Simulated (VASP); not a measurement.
# BeAu (P2_13) in VASP: further runs

The runs below take BeAu through single point, with r2SCAN.

Everything below comes from runs of VASP 6.6.1. Logs are shortened: lines on timing, memory, paths and dates and some standing lists are left out, and cuts for length are marked.

**1. The cell of the first run**

The structure is cubic, space group P2_13 (No. 198). The conventional cell has a = 4.590 Å, b = 4.590 Å, c = 4.590 Å, α = 90.00°, β = 90.00°, γ = 90.00°. Be (site symmetry 3) has 7 Au at 2.45 to 2.46 Å and 6 Be at 2.84 Å within 3.2 Å. Within 3.2 Å of Au (site symmetry 3) lie 7 Be at 2.45 to 2.46 Å and 6 Au at 2.84 Å.

**2. Single point, r2SCAN**

The input, POSCAR:

```
BeAu
1.0
    4.5902375200      0.0000000000      0.0000000000
    0.0000000000      4.5902375200      0.0000000000
    0.0000000000      0.0000000000      4.5902375200
Be Au
4 4
Direct
    0.8460294047      0.8460294047      0.8460294047
    0.6539705953      0.1539705953      0.3460294047
    0.3460294047      0.6539705953      0.1539705953
    0.1539705953      0.3460294047      0.6539705953
    0.1552339900      0.1552339900      0.1552339900
    0.3447660100      0.8447660100      0.6552339900
    0.6552339900      0.3447660100      0.8447660100
    0.8447660100      0.6552339900      0.3447660100
```

The input, INCAR.step1:

```
SYSTEM = BeAu
ALGO = Normal
EDIFF = 1E-4
ENCUT = 520
GGA = PE
ISMEAR = -1
LASPH = .True.
LCHARG = .False.
LREAL = .False.
LWAVE = .True.
NBANDS = 36
NELM = 60
PREC = Accurate
SIGMA = 0.1
```

The input, INCAR.step2:

```
SYSTEM = BeAu
ALGO = Normal
EDIFF = 1E-6
ENCUT = 520
ISIF = 2
ISMEAR = -1
ISTART = 1
LASPH = .True.
LCHARG = .False.
LMIXTAU = .True.
LREAL = .False.
LWAVE = .False.
METAGGA = R2SCAN
NBANDS = 36
NELM = 60
PREC = Accurate
SIGMA = 0.1
```

The input, KPOINTS:

```
k-points
0
Gamma
  7 7 7
  0 0 0
```

Potentials or basis: VASP PAW PBE potentials, release 64 (Be, Au).

Launch:

```bash
> cat potpaw_PBE.64/Be/POTCAR potpaw_PBE.64/Au/POTCAR > POTCAR
> cp INCAR.step1 INCAR
> mpirun -np 1 vasp_std > vasp.out
> cp INCAR.step2 INCAR
> mpirun -np 1 vasp_std > vasp.out
```

OUTCAR:

```text
SYSTEM = BeAu
   EDIFF = 1E-6
   ENCUT = 520
   ISIF = 2
   ISMEAR = -1
   ISTART = 1
   LASPH = .True.
   LREAL = .False.
   METAGGA = R2SCAN
   NELM = 60
   PREC = Accurate

 ion  position               nearest neighbor table
   1  0.846  0.846  0.846-   6 2.45   7 2.45   8 2.45   5 2.46   8 2.46   7 2.46   6 2.46
   2  0.654  0.154  0.346-   5 2.45   7 2.45   8 2.45   6 2.46   5 2.46   8 2.46   7 2.46
   3  0.346  0.654  0.154-   5 2.45   6 2.45   8 2.45   7 2.46   5 2.46   6 2.46   8 2.46
   4  0.154  0.346  0.654-   5 2.45   6 2.45   7 2.45   8 2.46   7 2.46   5 2.46   6 2.46
   5  0.155  0.155  0.155-   2 2.45   3 2.45   4 2.45   1 2.46   4 2.46   3 2.46   2 2.46   6 2.84
                             6 2.84   7 2.84   8 2.84   8 2.84   7 2.84
   6  0.345  0.845  0.655-   1 2.45   3 2.45   4 2.45   2 2.46   1 2.46   4 2.46   3 2.46   7 2.84
                             8 2.84   5 2.84   5 2.84   7 2.84   8 2.84
   7  0.655  0.345  0.845-   1 2.45   2 2.45   4 2.45   3 2.46   1 2.46   2 2.46   4 2.46   6 2.84
                             8 2.84   8 2.84   6 2.84   5 2.84   5 2.84
   8  0.845  0.655  0.345-   1 2.45   2 2.45   3 2.45   4 2.46   3 2.46   1 2.46   2 2.46   6 2.84
                             7 2.84   7 2.84   5 2.84   5 2.84   6 2.84

  LATTYP: Found a simple cubic cell.
 ALAT       =     4.5902375200

  Lattice vectors:

 A1 = (   4.5902375200,   0.0000000000,   0.0000000000)
 A2 = (   0.0000000000,   4.5902375200,   0.0000000000)
 A3 = (   0.0000000000,   0.0000000000,   4.5902375200)

Analysis of symmetry for initial positions (statically):
=====================================================================
 Subroutine PRICEL returns:
 Original cell was already a primitive cell.

 Routine SETGRP: Setting up the symmetry group for a
 simple cubic supercell.

 Subroutine GETGRP returns: Found 12 space group operations
 (whereof  3 operations were pure point group operations)
 out of a pool of 48 trial point group operations.

The static configuration has the point symmetry C_3 .
 The point group associated with its full space group is T   .

Analysis of symmetry for dynamics (positions and initial velocities):
=====================================================================
 Subroutine PRICEL returns:
 Original cell was already a primitive cell.

 Routine SETGRP: Setting up the symmetry group for a
 simple cubic supercell.

 Subroutine GETGRP returns: Found 12 space group operations
 (whereof  3 operations were pure point group operations)
 out of a pool of 48 trial point group operations.

The dynamic configuration has the point symmetry C_3 .
 The point group associated with its full space group is T   .

 Subroutine INISYM returns: Found 12 space group operations
 (whereof  3 operations are pure point group operations),
 and found     1 'primitive' translations

----------------------------------------------------------------------------------------

                                     Primitive cell

  volume of cell :      96.7176

  direct lattice vectors                    reciprocal lattice vectors
     4.590237520  0.000000000  0.000000000     0.217853650  0.000000000  0.000000000
     0.000000000  4.590237520  0.000000000     0.000000000  0.217853650  0.000000000
     0.000000000  0.000000000  4.590237520     0.000000000  0.000000000  0.217853650

  length of vectors
     4.590237520  4.590237520  4.590237520     0.217853650  0.217853650  0.217853650

  position of ions in fractional coordinates (direct lattice)
     0.846029405  0.846029405  0.846029405
     0.653970595  0.153970595  0.346029405
     0.346029405  0.653970595  0.153970595
     0.153970595  0.346029405  0.653970595
     0.155233990  0.155233990  0.155233990
     0.344766010  0.844766010  0.655233990
     0.655233990  0.344766010  0.844766010
     0.844766010  0.655233990  0.344766010

  ion indices of the primitive-cell ions
   primitive index   ion index
                 1           1
                 2           2
                 3           3
                 4           4
                 5           5
                 6           6
                 7           7
                 8           8

----------------------------------------------------------------------------------------

 KPOINTS: k-points

Automatic generation of k-mesh.
 Grid dimensions read from file:
 generate k-points for:    7    7    7

 Generating k-lattice:

  Cartesian coordinates                     Fractional coordinates (reciprocal lattice)
     0.031121950  0.000000000  0.000000000     0.142857143  0.000000000  0.000000000
     0.000000000  0.031121950  0.000000000     0.000000000  0.142857143  0.000000000
     0.000000000  0.000000000  0.031121950     0.000000000  0.000000000  0.142857143

  Length of vectors
     0.031121950  0.031121950  0.031121950

  Shift w.r.t. Gamma in fractional coordinates (k-lattice)
     0.000000000  0.000000000  0.000000000

 Subroutine IBZKPT returns following result:
 ===========================================

 Found     24 irreducible k-points:

 Following reciprocal coordinates:
            Coordinates               Weight
  0.000000  0.000000  0.000000      1.000000
  0.142857  0.000000  0.000000      6.000000
  0.285714  0.000000  0.000000      6.000000
  0.428571  0.000000  0.000000      6.000000
  0.142857  0.142857  0.000000     12.000000
  0.285714  0.142857  0.000000     12.000000
[... 16 lines left out ...]
  0.428571  0.428571  0.285714     24.000000
  0.428571  0.428571  0.428571      8.000000
   k-points           NKPTS =     24   k-points in BZ     NKDIM =     24   number of bands    NBANDS=     36
   number of dos      NEDOS =    301   number of ions     NIONS =      8
   total plane-waves  NPLWV =  46656
   dimension x,y,z NGX =    36 NGY =   36 NGZ =   36
   dimension x,y,z NGXF=    72 NGYF=   72 NGZF=   72
   ions per type =               4   4
   NGX,Y,Z   is equivalent  to a cutoff of  13.04, 13.04, 13.04 a.u.
   NGXF,Y,Z  is equivalent  to a cutoff of  26.08, 26.08, 26.08 a.u.
 SYSTEM =  BeAu
   PREC   = accura    normal or accurate (medium, high low for compatibility)
   ISTART =      1    job   : 0-new  1-cont  2-samecut
   ICHARG =      0    charge: 1-file 2-atom 10-const
   ISPIN  =      1    spin polarized calculation?
   LNONCOLLINEAR =      F non collinear calculations
   LSORBIT =      F    spin-orbit coupling
   LASPH  =      T    aspherical Exc in radial PAW
   ENCUT  =  520.0 eV  38.22 Ry    6.18 a.u.   8.53  8.53  8.53*2*pi/ulx,y,z
   NELM   =     60;   NELMIN=  2; NELMDL=  0     # of ELM steps
   EDIFF  = 0.1E-05   stopping-criterion for ELM
   LREAL  =      F    real-space projection
   EDIFFG = 0.1E-04   stopping-criterion for IOM
   NSW    =      0    number of steps for IOM
   IBRION =     -1    ionic relax: 0-MD 1-quasi-New 2-CG
   NFREE  =      0    steps in history (QN), initial steepest desc. (CG)
   ISIF   =      2    stress and relaxation
   ISYM   =      2    0-nonsym 1-usesym 2-fastsym
   POTIM  = 0.5000    time-step for ionic-motion
   TEBEG  =    0.0;   TEEND  =   0.0 temperature during run
   PSTRESS=    0.0 pullay stress
   NELECT =      52.0000    total number of electrons
   NUPDOWN=      -1.0000    fix difference up-down
   EMIN   =  10.00;   EMAX   =-10.00  energy-range for DOS
   EFERMI =   0.00;   METHOD = LEGACY
   ISMEAR =    -1;   SIGMA  =   0.10  broadening in eV -4-tet -1-fermi 0-gaus
   EFERMI_NEDOS =   21; number of points for ismear=-14 and -15
   IALGO  =     38    algorithm
   IMIX   =      4    mixing-type and parameters
     AMIX     =   0.40;   BMIX     =  1.00
     AMIX_MAG =   1.60;   BMIX_MAG =  1.00
  volume/ion in A,a.u.               =      12.09        81.59
  Fermi-wavevector in a.u.,A,eV,Ry     =   1.331192  2.515589 24.110515  1.772073
  Thomas-Fermi vector in A             =   2.460222
   LORBIT       =      0    0 simple, 1 ext, 2 COOP (PROOUT), +10 PAW based schemes
   METAGGA = R2SCAN    functional components
   LHFCALC =     F    Hartree Fock is set to
   AEXX    =    0.0000 exact exchange contribution
   IVDW    =     0    specifies the selected vdW correction
   LEPSILON=     F    determine dielectric tensor
   LRPA    =     F    only Hartree local field effects (RPA)
 non-spin polarized calculation
  energy-cutoff  :      520.00
  volume of cell :       96.72
 maximum number of plane-waves:      2620
 NGX is ok and might be reduce to    36
   NGX = 17   NGY = 17   NGZ = 17

 number of electron      51.9999999 magnetization

 Free energy of the ion-electron system (eV)
  ---------------------------------------------------
  ext. energy  EPLUGINS =         0.00000000
  ---------------------------------------------------
  free energy    TOTEN  =      -220.66530380 eV

  energy without entropy =     -220.60657707  energy(sigma->0) =     -220.63594043

 E-fermi :   9.7242     XC(G=0): -13.2486

 val. band max:        9.6796902506   @ k =   0.2857   0.1429   0.0000
 cond. band min:       9.7336506585   @ k =  -0.2857   0.4286   0.0000
 fundamental gap:      0.0539604078
 Fermi energy:         9.7242073520

 k-point     1 :       0.0000    0.0000    0.0000
  band No.  band energies     occupation
      1      -2.2019      2.00000
      2       1.4962      2.00000
      3       1.4962      2.00000
      4       1.4962      2.00000
      5       2.3570      2.00000
      6       2.3570      2.00000
[... 28 lines left out ...]
     35      15.7610      0.00000
     36      16.5404      0.00000

 k-point     2 :       0.1429    0.0000    0.0000
  band No.  band energies     occupation
      1      -2.0340      2.00000
      2       1.3915      2.00000
      3       1.5025      2.00000
      4       1.5170      2.00000
      5       2.2468      2.00000
      6       2.2876      2.00000
[... 28 lines left out ...]
     35      16.1777      0.00000
     36      16.8439      0.00000
[... 817 lines left out ...]
     35      17.8279      0.00000
     36      18.0358      0.00000

 k-point    24 :       0.4286    0.4286    0.4286
  band No.  band energies     occupation
      1       0.8849      2.00000
      2       1.0446      2.00000
      3       1.3148      2.00000
      4       1.3466      2.00000
      5       2.3852      2.00000
      6       2.4313      2.00000
[... 28 lines left out ...]
     35      17.8889      0.00000
     36      17.9157      0.00000

------------------------ aborting loop because EDIFF is reached ----------------------------------------

  FORCE on cell =-STRESS in cart. coord.  units (eV):
  Direction    XX          YY          ZZ          XY          YZ          ZX
  --------------------------------------------------------------------------------------
  -------------------------------------------------------------------------------------
  Total        7.1143046      7.1143046      7.1143046     -0.0000000      0.0000000      0.0000000
  in kB      117.8521636    117.8521636    117.8521636     -0.0000000      0.0000000      0.0000000
  external PRESSURE =     117.8521636 kB  Pullay stress =       0.0000000 kB

 VOLUME and BASIS-vectors are now :
 -----------------------------------------------------------------------------
  energy-cutoff  :      520.00
  volume of cell :       96.72
      direct lattice vectors                 reciprocal lattice vectors
     4.590237520  0.000000000  0.000000000     0.217853650  0.000000000  0.000000000
     0.000000000  4.590237520  0.000000000     0.000000000  0.217853650  0.000000000
     0.000000000  0.000000000  4.590237520     0.000000000  0.000000000  0.217853650

 POSITION                                       TOTAL-FORCE (eV/Angst)
 -----------------------------------------------------------------------------------
      3.88348      3.88348      3.88348         0.003142      0.003142      0.003142
      3.00188      0.70676      1.58836        -0.003142     -0.003142      0.003142
      1.58836      3.00188      0.70676         0.003142     -0.003142     -0.003142
      0.70676      1.58836      3.00188        -0.003142      0.003142     -0.003142
      0.71256      0.71256      0.71256         0.000280      0.000280      0.000280
      1.58256      3.87768      3.00768        -0.000280     -0.000280      0.000280
      3.00768      1.58256      3.87768         0.000280     -0.000280     -0.000280
      3.87768      3.00768      1.58256        -0.000280      0.000280     -0.000280
 -----------------------------------------------------------------------------------
    total drift:                                0.000000      0.000000      0.000000

  FREE ENERGIE OF THE ION-ELECTRON SYSTEM (eV)
  ---------------------------------------------------
  free  energy   TOTEN  =      -220.6653037975 eV

  energy  without entropy=     -220.6065770656  energy(sigma->0) =     -220.63594043
```

It took 6.8 min on 1 thread of Oxide Virtual Turin-like, shared host; peak memory 0.22 GiB.

What came out:

* Free energy: -220.6653 eV
* Pressure: 11.8 GPa
* Largest force: 0.005 eV/Å
* Band gap on the k mesh: zero (bands 26 and 27 overlap by 1.35 eV)

Forces on the atoms (eV/Å):
```
Be   0.003  0.003  0.003
Be  -0.003 -0.003  0.003
Be   0.003 -0.003 -0.003
Be  -0.003  0.003 -0.003
Au   0.000  0.000  0.000
Au   0.000  0.000  0.000
Au   0.000  0.000  0.000
Au   0.000  0.000  0.000
```

Caveat: the cell stands under pressure; the PAW data sets were made with another functional, which shifts forces and pressure a little; spin-orbit coupling is left out, which moves the levels of the heavy elements.

**3. Single point, r2SCAN**

This run uses another cell than the first one, of 12.35 Å³/atom.

The input, POSCAR:

```
BeAu
1.0
    4.6225642000      0.0000000000      0.0000000000
    0.0000000000      4.6225642000      0.0000000000
    0.0000000000      0.0000000000      4.6225642000
Be Au
4 4
Direct
    0.8458777432      0.8458777432      0.8458777432
    0.6541222568      0.1541222568      0.3458777432
    0.3458777432      0.6541222568      0.1541222568
    0.1541222568      0.3458777432      0.6541222568
    0.1545016345      0.1545016345      0.1545016345
    0.3454983655      0.8454983655      0.6545016345
    0.6545016345      0.3454983655      0.8454983655
    0.8454983655      0.6545016345      0.3454983655
```

The input, INCAR.step1:

```
ALGO = Normal
EDIFF = 1E-4
ENCUT = 520
GGA = PE
ISMEAR = -1
LASPH = T
LCHARG = F
LREAL = F
LWAVE = T
NBANDS = 36
NELM = 60
PREC = Accurate
SIGMA = 0.1
```

The input, INCAR.step2:

```
ALGO = Normal
EDIFF = 1E-6
ENCUT = 520
ISIF = 2
ISMEAR = -1
ISTART = 1
LASPH = T
LCHARG = F
LMIXTAU = T
LREAL = F
LWAVE = F
METAGGA = R2SCAN
NBANDS = 36
NELM = 60
PREC = Accurate
SIGMA = 0.1
```

The input, KPOINTS:

```
k-points
0
Gamma
  7 7 7
```

Potentials or basis: VASP PAW PBE potentials, release 64 (Be, Au).

Launch:

```bash
> cat potpaw_PBE.64/Be/POTCAR potpaw_PBE.64/Au/POTCAR > POTCAR
> cp INCAR.step1 INCAR
> mpirun -np 1 vasp_std > vasp.out
> cp INCAR.step2 INCAR
> mpirun -np 1 vasp_std > vasp.out
```

OUTCAR:

```text
EDIFF = 1E-6
   ENCUT = 520
   ISIF = 2
   ISMEAR = -1
   ISTART = 1
   LASPH = T
   LREAL = F
   METAGGA = R2SCAN
   NELM = 60
   PREC = Accurate

 ion  position               nearest neighbor table
   1  0.846  0.846  0.846-   5 2.47   6 2.47   7 2.47   8 2.47   8 2.48   7 2.48   6 2.48
   2  0.654  0.154  0.346-   6 2.47   5 2.47   7 2.47   8 2.47   5 2.48   8 2.48   7 2.48
   3  0.346  0.654  0.154-   7 2.47   6 2.47   5 2.47   8 2.47   5 2.48   6 2.48   8 2.48
   4  0.154  0.346  0.654-   8 2.47   6 2.47   7 2.47   5 2.47   7 2.48   5 2.48   6 2.48
   5  0.155  0.155  0.155-   1 2.47   2 2.47   3 2.47   4 2.47   4 2.48   3 2.48   2 2.48   6 2.86
[... 1154 lines left out ...]
  in kB       74.6966822     74.6966822     74.6966822     -0.0000000      0.0000000      0.0000000
  external PRESSURE =      74.6966822 kB  Pullay stress =       0.0000000 kB

 VOLUME and BASIS-vectors are now :
 -----------------------------------------------------------------------------
  energy-cutoff  :      520.00
  volume of cell :       98.78
      direct lattice vectors                 reciprocal lattice vectors
     4.622564200  0.000000000  0.000000000     0.216330149  0.000000000  0.000000000
     0.000000000  4.622564200  0.000000000     0.000000000  0.216330149  0.000000000
     0.000000000  0.000000000  4.622564200     0.000000000  0.000000000  0.216330149

 POSITION                                       TOTAL-FORCE (eV/Angst)
 -----------------------------------------------------------------------------------
      3.91012      3.91012      3.91012         0.005307      0.005307      0.005307
      3.02372      0.71244      1.59884        -0.005307     -0.005307      0.005307
      1.59884      3.02372      0.71244         0.005307     -0.005307     -0.005307
      0.71244      1.59884      3.02372        -0.005307      0.005307     -0.005307
      0.71419      0.71419      0.71419         0.007502      0.007502      0.007502
      1.59709      3.90837      3.02548        -0.007502     -0.007502      0.007502
      3.02548      1.59709      3.90837         0.007502     -0.007502     -0.007502
      3.90837      3.02548      1.59709        -0.007502      0.007502     -0.007502
 -----------------------------------------------------------------------------------
    total drift:                               -0.000000     -0.000000     -0.000000

  FREE ENERGIE OF THE ION-ELECTRON SYSTEM (eV)
  ---------------------------------------------------
  free  energy   TOTEN  =      -220.7889228772 eV

  energy  without entropy=     -220.7286564245  energy(sigma->0) =     -220.75878965
```

Run time: 6.5 min. Hardware: 1 thread of Oxide Virtual Turin-like, shared host; peak memory 0.22 GiB.

Results:

```yaml
Free_energy: -220.7889 eV
Pressure: 7.5 GPa
Largest_force: 0.013 eV/Å
Band_gap_on_the_k_mesh: zero (bands 26 and 27 overlap by 1.36 eV)
```

Forces on the atoms (eV/Å):
```
Be   0.005  0.005  0.005
Be  -0.005 -0.005  0.005
Be   0.005 -0.005 -0.005
Be  -0.005  0.005 -0.005
Au   0.008  0.008  0.008
Au  -0.008 -0.008  0.008
Au   0.008 -0.008 -0.008
Au  -0.008  0.008 -0.008
```

Levels at points of the mesh, in eV from the Fermi level:
```
           k point  band 24  band 25  band 26  band 27  band 28  band 29
(0.00, 0.00, 0.00)    -2.53    -0.50    -0.50    -0.50     4.70     4.70
```

Caveat: the cell stands under pressure; the PAW data sets were made with another functional, which shifts forces and pressure a little; spin-orbit coupling is left out, which moves the levels of the heavy elements.

The gap in the log of VASP goes by the Fermi energy; the results here count the filled bands.